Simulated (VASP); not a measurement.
# YS (Fm-3m) in VASP: settings compared, part 4 of 7

VASP 6.6.1.

### Step 43. Equation of state, PBE, 20.03 Å³/atom

File INCAR:

```
PREC = Accurate ; ENCUT = 450
EDIFF = 1E-6 ; ISMEAR = 0
SIGMA = 0.01 ; LREAL = F
LASPH = T ; NELM = 100
ALGO = Normal ; ISIF = 2
LWAVE = F ; LCHARG = F
GGA = PE ; ADDGRID = F
```

File KPOINTS:

```
Automatic mesh
0
Gamma
  6 6 6
```

File POSCAR:

```
YS
1.0
    0.0000000000      2.7159344687      2.7159344687
    2.7159344687      0.0000000000      2.7159344687
    2.7159344687      2.7159344687      0.0000000000
Y S
1 1
Direct
    0.5000000000      0.5000000000      0.5000000000
    0.0000000000      0.0000000000      0.0000000000
```

Started as:

```
$ cat potpaw_PBE.64/Y_sv/POTCAR potpaw_PBE.64/S/POTCAR > POTCAR
$ mpirun -np 1 vasp_std > vasp.out
```

It took 14 s on 1 thread of Intel Xeon Platinum 8488C (Sapphire Rapids), shared host; peak memory 0.16 GiB.

The run converged, but some of its settings lie outside the range that counts as converged, so its numbers aren't taken as properties of the crystal.

Results:

| Item | Value |
| --- | --- |
| Free energy | -14.5891 eV |
| Pressure | 5.4 GPa |
| Band gap on the k mesh | none (metal or under the smearing width) |

### Step 44. Equation of state, PBE, 21.27 Å³/atom

INCAR is that of step 43.

KPOINTS is that of step 43.

File POSCAR:

```
YS
1.0
    0.0000000000      2.7708166183      2.7708166183
    2.7708166183      0.0000000000      2.7708166183
    2.7708166183      2.7708166183      0.0000000000
Y S
1 1
Direct
    0.5000000000      0.5000000000      0.5000000000
    0.0000000000      0.0000000000      0.0000000000
```

Started as:

```
$ cat potpaw_PBE.64/Y_sv/POTCAR potpaw_PBE.64/S/POTCAR > POTCAR
$ mpirun -np 1 vasp_std > vasp.out
```

Run time: 13 s. Hardware: 1 thread of Intel Xeon Platinum 8488C (Sapphire Rapids), shared host; peak memory 0.16 GiB.

These settings aren't checked as converged: the numbers below hold their error.

What came out:

```
Free energy            : -14.6233 eV
Pressure               : -0.8 GPa
Band gap on the k mesh : none (metal or under the smearing width)
```

### Step 45. Equation of state, PBE, 20.03 Å³/atom

File INCAR:

```
PREC = Low ; ENCUT = 450
EDIFF = 1E-6 ; ISMEAR = 0
SIGMA = 0.05 ; LREAL = F
LASPH = T ; NELM = 100
ALGO = Normal ; ISIF = 2
LWAVE = F ; LCHARG = F
GGA = PE ; ADDGRID = F
```

KPOINTS is that of step 44.

File POSCAR:

```
YS
1.0
    0.0000000000      2.7159344687      2.7159344687
    2.7159344687      0.0000000000      2.7159344687
    2.7159344687      2.7159344687      0.0000000000
Y S
1 1
Direct
    0.5000000000      0.5000000000      0.5000000000
    0.0000000000      0.0000000000      0.0000000000
```

Potentials or basis: VASP PAW PBE potentials, release 64 (Y_sv, S).

Started as:

```
$ cat potpaw_PBE.64/Y_sv/POTCAR potpaw_PBE.64/S/POTCAR > POTCAR
$ mpirun -np 1 vasp_std > vasp.out
```

It used 4.1 s of CPU time on 1 thread of Intel(R) Xeon(R) Platinum 8488C (Sapphire Rapids), on a shared host, which was overloaded at the time.

The run converged, but some of its settings lie outside the range that counts as converged, so its numbers aren't taken as properties of the crystal.

Results:

```
Free energy            : -14.5899 eV
Pressure               : 5.4 GPa
Band gap on the k mesh : none (metal or under the smearing width)
```

### Step 46. Equation of state, PBE, 21.27 Å³/atom

INCAR is that of step 45.

KPOINTS is that of step 45.

File POSCAR:

```
YS
1.0
    0.0000000000      2.7708166183      2.7708166183
    2.7708166183      0.0000000000      2.7708166183
    2.7708166183      2.7708166183      0.0000000000
Y S
1 1
Direct
    0.5000000000      0.5000000000      0.5000000000
    0.0000000000      0.0000000000      0.0000000000
```

Started as:

```
$ cat potpaw_PBE.64/Y_sv/POTCAR potpaw_PBE.64/S/POTCAR > POTCAR
$ mpirun -np 1 vasp_std > vasp.out
```

It used 4.6 s of CPU time on 1 thread of Intel(R) Xeon(R) Platinum 8488C (Sapphire Rapids), with other jobs on the host, which was overloaded at the time.

These settings aren't checked as converged: the numbers below hold their error.

What came out:

| Quantity | Value |
| --- | --- |
| Free energy | -14.6244 eV |
| Pressure | -0.8 GPa |
| Band gap on the k mesh | none (metal or under the smearing width) |

### Step 47. Equation of state, PBE, 20.03 Å³/atom

INCAR: that of step 46 with these lines changed.

```diff
@@ -1,2 +1,2 @@
-PREC = Low ; ENCUT = 450
+PREC = Normal ; ENCUT = 450
 EDIFF = 1E-6 ; ISMEAR = 0
```

KPOINTS is that of step 46.

File POSCAR:

```
YS
1.0
    0.0000000000      2.7159344687      2.7159344687
    2.7159344687      0.0000000000      2.7159344687
    2.7159344687      2.7159344687      0.0000000000
Y S
1 1
Direct
    0.5000000000      0.5000000000      0.5000000000
    0.0000000000      0.0000000000      0.0000000000
```

Started as:

```
$ cat potpaw_PBE.64/Y_sv/POTCAR potpaw_PBE.64/S/POTCAR > POTCAR
$ mpirun -np 1 vasp_std > vasp.out
```

It used 4.9 s of CPU time on 1 thread of Intel(R) Xeon(R) Platinum 8488C (Sapphire Rapids) (shared host), which was overloaded at the time.

The run converged, but some of its settings lie outside the range that counts as converged, so its numbers aren't taken as properties of the crystal.

Results:

| Property | Result |
| --- | --- |
| Free energy | -14.5898 eV |
| Pressure | 5.4 GPa |
| Band gap on the k mesh | none (metal or under the smearing width) |

### Step 48. Equation of state, PBE, 21.27 Å³/atom

INCAR is that of step 47.

KPOINTS is that of step 47.

File POSCAR:

```
YS
1.0
    0.0000000000      2.7708166183      2.7708166183
    2.7708166183      0.0000000000      2.7708166183
    2.7708166183      2.7708166183      0.0000000000
Y S
1 1
Direct
    0.5000000000      0.5000000000      0.5000000000
    0.0000000000      0.0000000000      0.0000000000
```

Potentials or basis: VASP PAW PBE potentials, release 64 (Y_sv, S).

Started as:

```
$ cat potpaw_PBE.64/Y_sv/POTCAR potpaw_PBE.64/S/POTCAR > POTCAR
$ mpirun -np 1 vasp_std > vasp.out
```

It used 5.1 s of CPU time on 1 thread of Intel(R) Xeon(R) Platinum 8488C (Sapphire Rapids) (shared host), which was overloaded at the time.

These settings aren't checked as converged: the numbers below hold their error.

What came out:

```yaml
Free_energy: -14.6240 eV
Pressure: -0.8 GPa
Band_gap_on_the_k_mesh: none (metal or under the smearing width)
```

### Step 49. Equation of state, PBE, 20.03 Å³/atom

File INCAR:

```
PREC = Accurate ; ENCUT = 450
EDIFF = 1E-6 ; ISMEAR = 0
SIGMA = 0.05 ; LREAL = Auto
LASPH = T ; NELM = 100
ALGO = Normal ; ISIF = 2
LWAVE = F ; LCHARG = F
GGA = PE ; ADDGRID = F
```

KPOINTS is that of step 48.

File POSCAR:

```
YS
1.0
    0.0000000000      2.7159344687      2.7159344687
    2.7159344687      0.0000000000      2.7159344687
    2.7159344687      2.7159344687      0.0000000000
Y S
1 1
Direct
    0.5000000000      0.5000000000      0.5000000000
    0.0000000000      0.0000000000      0.0000000000
```

Started as:

```
$ cat potpaw_PBE.64/Y_sv/POTCAR potpaw_PBE.64/S/POTCAR > POTCAR
$ mpirun -np 1 vasp_std > vasp.out
```

It took 19 s on 1 thread of Intel Xeon Platinum 8488C (Sapphire Rapids), shared host; peak memory 0.16 GiB.

The run converged, but some of its settings lie outside the range that counts as converged, so its numbers aren't taken as properties of the crystal.

Results:

| Quantity | Value |
| --- | --- |
| Free energy | -14.5901 eV |
| Pressure | 5.4 GPa |
| Band gap on the k mesh | none (metal or under the smearing width) |

### Step 50. Equation of state, PBE, 21.27 Å³/atom

INCAR is that of step 49.

KPOINTS is that of step 49.

File POSCAR:

```
YS
1.0
    0.0000000000      2.7708166183      2.7708166183
    2.7708166183      0.0000000000      2.7708166183
    2.7708166183      2.7708166183      0.0000000000
Y S
1 1
Direct
    0.5000000000      0.5000000000      0.5000000000
    0.0000000000      0.0000000000      0.0000000000
```

Started as:

```
$ cat potpaw_PBE.64/Y_sv/POTCAR potpaw_PBE.64/S/POTCAR > POTCAR
$ mpirun -np 1 vasp_std > vasp.out
```

Wall time 18 s (1 thread of Intel Xeon Platinum 8488C (Sapphire Rapids), shared host); peak memory 0.16 GiB.

The run converged, but some of its settings lie outside the range that counts as converged, so its numbers aren't taken as properties of the crystal.

What came out:

| Quantity | Value |
| --- | --- |
| Free energy | -14.6240 eV |
| Pressure | -0.8 GPa |
| Band gap on the k mesh | none (metal or under the smearing width) |

### Step 51. Equation of state, PBE, 20.03 Å³/atom

File INCAR:

```
PREC = Accurate ; ENCUT = 450
EDIFF = 0.01 ; ISMEAR = 0
SIGMA = 0.05 ; LREAL = F
LASPH = T ; NELM = 100
ALGO = Normal ; ISIF = 2
LWAVE = F ; LCHARG = F
GGA = PE ; ADDGRID = F
```

KPOINTS is that of step 50.

File POSCAR:

```
YS
1.0
    0.0000000000      2.7159344687      2.7159344687
    2.7159344687      0.0000000000      2.7159344687
    2.7159344687      2.7159344687      0.0000000000
Y S
1 1
Direct
    0.5000000000      0.5000000000      0.5000000000
    0.0000000000      0.0000000000      0.0000000000
```

Potentials or basis: VASP PAW PBE potentials, release 64 (Y_sv, S).

Started as:

```
$ cat potpaw_PBE.64/Y_sv/POTCAR potpaw_PBE.64/S/POTCAR > POTCAR
$ mpirun -np 1 vasp_std > vasp.out
```

It used 5.3 s of CPU time on 1 thread of Intel(R) Xeon(R) Platinum 8488C (Sapphire Rapids), with other jobs on the host, which was overloaded at the time.

These settings aren't checked as converged: the numbers below hold their error.

What came out:

| Property | Result |
| --- | --- |
| Free energy | -14.5897 eV |
| Pressure | 6.0 GPa |
| Band gap on the k mesh | none (metal or under the smearing width) |

### Step 52. Equation of state, PBE, 21.27 Å³/atom

INCAR is that of step 51.

KPOINTS is that of step 51.

File POSCAR:

```
YS
1.0
    0.0000000000      2.7708166183      2.7708166183
    2.7708166183      0.0000000000      2.7708166183
    2.7708166183      2.7708166183      0.0000000000
Y S
1 1
Direct
    0.5000000000      0.5000000000      0.5000000000
    0.0000000000      0.0000000000      0.0000000000
```

Started as:

```
$ cat potpaw_PBE.64/Y_sv/POTCAR potpaw_PBE.64/S/POTCAR > POTCAR
$ mpirun -np 1 vasp_std > vasp.out
```

It used 5.5 s of CPU time on 1 thread of Intel(R) Xeon(R) Platinum 8488C (Sapphire Rapids), with other jobs on the host, which was overloaded at the time.

The run converged, but some of its settings lie outside the range that counts as converged, so its numbers aren't taken as properties of the crystal.

Results:

| Quantity | Value |
| --- | --- |
| Free energy | -14.6239 eV |
| Pressure | -0.3 GPa |
| Band gap on the k mesh | none (metal or under the smearing width) |

### Step 53. Equation of state, PBE, 20.03 Å³/atom

INCAR: that of step 52 with these lines changed.

```diff
@@ -1,3 +1,3 @@
 PREC = Accurate ; ENCUT = 450
-EDIFF = 0.01 ; ISMEAR = 0
+EDIFF = 0.001 ; ISMEAR = 0
 SIGMA = 0.05 ; LREAL = F
```

KPOINTS is that of step 52.

File POSCAR:

```
YS
1.0
    0.0000000000      2.7159344687      2.7159344687
    2.7159344687      0.0000000000      2.7159344687
    2.7159344687      2.7159344687      0.0000000000
Y S
1 1
Direct
    0.5000000000      0.5000000000      0.5000000000
    0.0000000000      0.0000000000      0.0000000000
```

Started as:

```
$ cat potpaw_PBE.64/Y_sv/POTCAR potpaw_PBE.64/S/POTCAR > POTCAR
$ mpirun -np 1 vasp_std > vasp.out
```

It used 6.4 s of CPU time on 1 thread of Intel(R) Xeon(R) Platinum 8488C (Sapphire Rapids) (shared host), which was overloaded at the time.

The run converged, but some of its settings lie outside the range that counts as converged, so its numbers aren't taken as properties of the crystal.

What came out:

* Free energy: -14.5898 eV
* Pressure: 5.5 GPa
* Band gap on the k mesh: none (metal or under the smearing width)

### Step 54. Equation of state, PBE, 21.27 Å³/atom

INCAR is that of step 53.

KPOINTS is that of step 53.

File POSCAR:

```
YS
1.0
    0.0000000000      2.7708166183      2.7708166183
    2.7708166183      0.0000000000      2.7708166183
    2.7708166183      2.7708166183      0.0000000000
Y S
1 1
Direct
    0.5000000000      0.5000000000      0.5000000000
    0.0000000000      0.0000000000      0.0000000000
```

Potentials or basis: VASP PAW PBE potentials, release 64 (Y_sv, S).

Started as:

```
$ cat potpaw_PBE.64/Y_sv/POTCAR potpaw_PBE.64/S/POTCAR > POTCAR
$ mpirun -np 1 vasp_std > vasp.out
```

It used 6.7 s of CPU time on 1 thread of Intel(R) Xeon(R) Platinum 8488C (Sapphire Rapids) (shared host), which was overloaded at the time.

The run converged, but some of its settings lie outside the range that counts as converged, so its numbers aren't taken as properties of the crystal.

Results:

| Item | Value |
| --- | --- |
| Free energy | -14.6240 eV |
| Pressure | -0.8 GPa |
| Band gap on the k mesh | none (metal or under the smearing width) |

### Step 55. Equation of state, PBE, 20.03 Å³/atom

INCAR: that of step 54 with these lines changed.

```diff
@@ -1,3 +1,3 @@
 PREC = Accurate ; ENCUT = 450
-EDIFF = 0.001 ; ISMEAR = 0
+EDIFF = 1E-4 ; ISMEAR = 0
 SIGMA = 0.05 ; LREAL = F
```

KPOINTS is that of step 54.

File POSCAR:

```
YS
1.0
    0.0000000000      2.7159344687      2.7159344687
    2.7159344687      0.0000000000      2.7159344687
    2.7159344687      2.7159344687      0.0000000000
Y S
1 1
Direct
    0.5000000000      0.5000000000      0.5000000000
    0.0000000000      0.0000000000      0.0000000000
```

Started as:

```
$ cat potpaw_PBE.64/Y_sv/POTCAR potpaw_PBE.64/S/POTCAR > POTCAR
$ mpirun -np 1 vasp_std > vasp.out
```

It used 6.2 s of CPU time on 1 thread of Intel(R) Xeon(R) Platinum 8488C (Sapphire Rapids), on a shared host, which was overloaded at the time.

The run converged, but some of its settings lie outside the range that counts as converged, so its numbers aren't taken as properties of the crystal.

Results:

```yaml
Free_energy: -14.5898 eV
Pressure: 5.5 GPa
Band_gap_on_the_k_mesh: none (metal or under the smearing width)
```

### Step 56. Equation of state, PBE, 21.27 Å³/atom

INCAR is that of step 55.

KPOINTS is that of step 55.

File POSCAR:

```
YS
1.0
    0.0000000000      2.7708166183      2.7708166183
    2.7708166183      0.0000000000      2.7708166183
    2.7708166183      2.7708166183      0.0000000000
Y S
1 1
Direct
    0.5000000000      0.5000000000      0.5000000000
    0.0000000000      0.0000000000      0.0000000000
```

Started as:

```
$ cat potpaw_PBE.64/Y_sv/POTCAR potpaw_PBE.64/S/POTCAR > POTCAR
$ mpirun -np 1 vasp_std > vasp.out
```

It used 6 s of CPU time on 1 thread of Intel(R) Xeon(R) Platinum 8488C (Sapphire Rapids), on a shared host, which was overloaded at the time.

The run converged, but some of its settings lie outside the range that counts as converged, so its numbers aren't taken as properties of the crystal.

What came out:

| Property | Result |
| --- | --- |
| Free energy | -14.6240 eV |
| Pressure | -0.8 GPa |
| Band gap on the k mesh | none (metal or under the smearing width) |

### Step 57. Equation of state, PBE, 20.03 Å³/atom

INCAR: that of step 56 with these lines changed.

```diff
@@ -1,3 +1,3 @@
 PREC = Accurate ; ENCUT = 450
-EDIFF = 1E-4 ; ISMEAR = 0
+EDIFF = 1E-5 ; ISMEAR = 0
 SIGMA = 0.05 ; LREAL = F
```

KPOINTS is that of step 56.

File POSCAR:

```
YS
1.0
    0.0000000000      2.7159344687      2.7159344687
    2.7159344687      0.0000000000      2.7159344687
    2.7159344687      2.7159344687      0.0000000000
Y S
1 1
Direct
    0.5000000000      0.5000000000      0.5000000000
    0.0000000000      0.0000000000      0.0000000000
```

Potentials or basis: VASP PAW PBE potentials, release 64 (Y_sv, S).

Started as:

```
$ cat potpaw_PBE.64/Y_sv/POTCAR potpaw_PBE.64/S/POTCAR > POTCAR
$ mpirun -np 1 vasp_std > vasp.out
```

It took 12 s on 1 thread of Intel Xeon Platinum 8488C (Sapphire Rapids), shared host; peak memory 0.17 GiB.

The run converged, but some of its settings lie outside the range that counts as converged, so its numbers aren't taken as properties of the crystal.

Results:

```yaml
Free_energy: -14.5898 eV
Pressure: 5.4 GPa
Band_gap_on_the_k_mesh: none (metal or under the smearing width)
```

### Step 58. Equation of state, PBE, 21.27 Å³/atom

INCAR is that of step 57.

KPOINTS is that of step 57.

File POSCAR:

```
YS
1.0
    0.0000000000      2.7708166183      2.7708166183
    2.7708166183      0.0000000000      2.7708166183
    2.7708166183      2.7708166183      0.0000000000
Y S
1 1
Direct
    0.5000000000      0.5000000000      0.5000000000
    0.0000000000      0.0000000000      0.0000000000
```

Started as:

```
$ cat potpaw_PBE.64/Y_sv/POTCAR potpaw_PBE.64/S/POTCAR > POTCAR
$ mpirun -np 1 vasp_std > vasp.out
```

Run time: 13 s. Hardware: 1 thread of Intel Xeon Platinum 8488C (Sapphire Rapids), shared host; peak memory 0.16 GiB.

These settings aren't checked as converged: the numbers below hold their error.

What came out:

| Quantity | Value |
| --- | --- |
| Free energy | -14.6240 eV |
| Pressure | -0.8 GPa |
| Band gap on the k mesh | none (metal or under the smearing width) |

### Step 59. Equation of state, PBE, 20.03 Å³/atom

File INCAR:

```
PREC = Accurate ; ENCUT = 450
EDIFF = 1E-6 ; ISMEAR = 0
SIGMA = 0.05 ; LREAL = F
LASPH = T ; NELM = 100
ALGO = Normal ; ISIF = 2
LWAVE = F ; LCHARG = F
GGA = PE ; ADDGRID = T
```

KPOINTS is that of step 58.

File POSCAR:

```
YS
1.0
    0.0000000000      2.7159344687      2.7159344687
    2.7159344687      0.0000000000      2.7159344687
    2.7159344687      2.7159344687      0.0000000000
Y S
1 1
Direct
    0.5000000000      0.5000000000      0.5000000000
    0.0000000000      0.0000000000      0.0000000000
```

Started as:

```
$ cat potpaw_PBE.64/Y_sv/POTCAR potpaw_PBE.64/S/POTCAR > POTCAR
$ mpirun -np 1 vasp_std > vasp.out
```

Wall time 26 s (1 thread of Intel Xeon Platinum 8488C (Sapphire Rapids), shared host); peak memory 0.31 GiB.

The run converged, but some of its settings lie outside the range that counts as converged, so its numbers aren't taken as properties of the crystal.

What came out:

| Quantity | Value |
| --- | --- |
| Free energy | -14.5898 eV |
| Pressure | 5.4 GPa |
| Band gap on the k mesh | none (metal or under the smearing width) |

### Step 60. Equation of state, PBE, 21.27 Å³/atom

INCAR is that of step 59.

KPOINTS is that of step 59.

File POSCAR:

```
YS
1.0
    0.0000000000      2.7708166183      2.7708166183
    2.7708166183      0.0000000000      2.7708166183
    2.7708166183      2.7708166183      0.0000000000
Y S
1 1
Direct
    0.5000000000      0.5000000000      0.5000000000
    0.0000000000      0.0000000000      0.0000000000
```

Potentials or basis: VASP PAW PBE potentials, release 64 (Y_sv, S).

Started as:

```
$ cat potpaw_PBE.64/Y_sv/POTCAR potpaw_PBE.64/S/POTCAR > POTCAR
$ mpirun -np 1 vasp_std > vasp.out
```

Run time: 23 s. Hardware: 1 thread of Intel Xeon Platinum 8488C (Sapphire Rapids), shared host; peak memory 0.3 GiB.

These settings aren't checked as converged: the numbers below hold their error.

Results:

```
Free energy            : -14.6240 eV
Pressure               : -0.8 GPa
Band gap on the k mesh : none (metal or under the smearing width)
```

### Step 61. Equation of state, PBE, 20.03 Å³/atom

File INCAR:

```
PREC = Accurate ; ENCUT = 450
EDIFF = 1E-6 ; ISMEAR = 0
SIGMA = 0.05 ; LREAL = F
LASPH = F ; NELM = 100
ALGO = Normal ; ISIF = 2
LWAVE = F ; LCHARG = F
GGA = PE ; ADDGRID = F
```

KPOINTS is that of step 60.

File POSCAR:

```
YS
1.0
    0.0000000000      2.7159344687      2.7159344687
    2.7159344687      0.0000000000      2.7159344687
    2.7159344687      2.7159344687      0.0000000000
Y S
1 1
Direct
    0.5000000000      0.5000000000      0.5000000000
    0.0000000000      0.0000000000      0.0000000000
```

Started as:

```
$ cat potpaw_PBE.64/Y_sv/POTCAR potpaw_PBE.64/S/POTCAR > POTCAR
$ mpirun -np 1 vasp_std > vasp.out
```

It used 6.2 s of CPU time on 1 thread of Intel(R) Xeon(R) Platinum 8488C (Sapphire Rapids), on a shared host, which was overloaded at the time.

The run converged, but some of its settings lie outside the range that counts as converged, so its numbers aren't taken as properties of the crystal.

Results:

| Quantity | Value |
| --- | --- |
| Free energy | -14.5898 eV |
| Pressure | 5.4 GPa |
| Band gap on the k mesh | none (metal or under the smearing width) |

### Step 62. Equation of state, PBE, 21.27 Å³/atom

INCAR is that of step 61.

KPOINTS is that of step 61.

File POSCAR:

```
YS
1.0
    0.0000000000      2.7708166183      2.7708166183
    2.7708166183      0.0000000000      2.7708166183
    2.7708166183      2.7708166183      0.0000000000
Y S
1 1
Direct
    0.5000000000      0.5000000000      0.5000000000
    0.0000000000      0.0000000000      0.0000000000
```

Started as:

```
$ cat potpaw_PBE.64/Y_sv/POTCAR potpaw_PBE.64/S/POTCAR > POTCAR
$ mpirun -np 1 vasp_std > vasp.out
```

It used 6.3 s of CPU time on 1 thread of Intel(R) Xeon(R) Platinum 8488C (Sapphire Rapids), with other jobs on the host, which was overloaded at the time.

These settings aren't checked as converged: the numbers below hold their error.

What came out:

- Free energy: -14.6240 eV
- Pressure: -0.8 GPa
- Band gap on the k mesh: none (metal or under the smearing width)

[end of part 4 of 7]
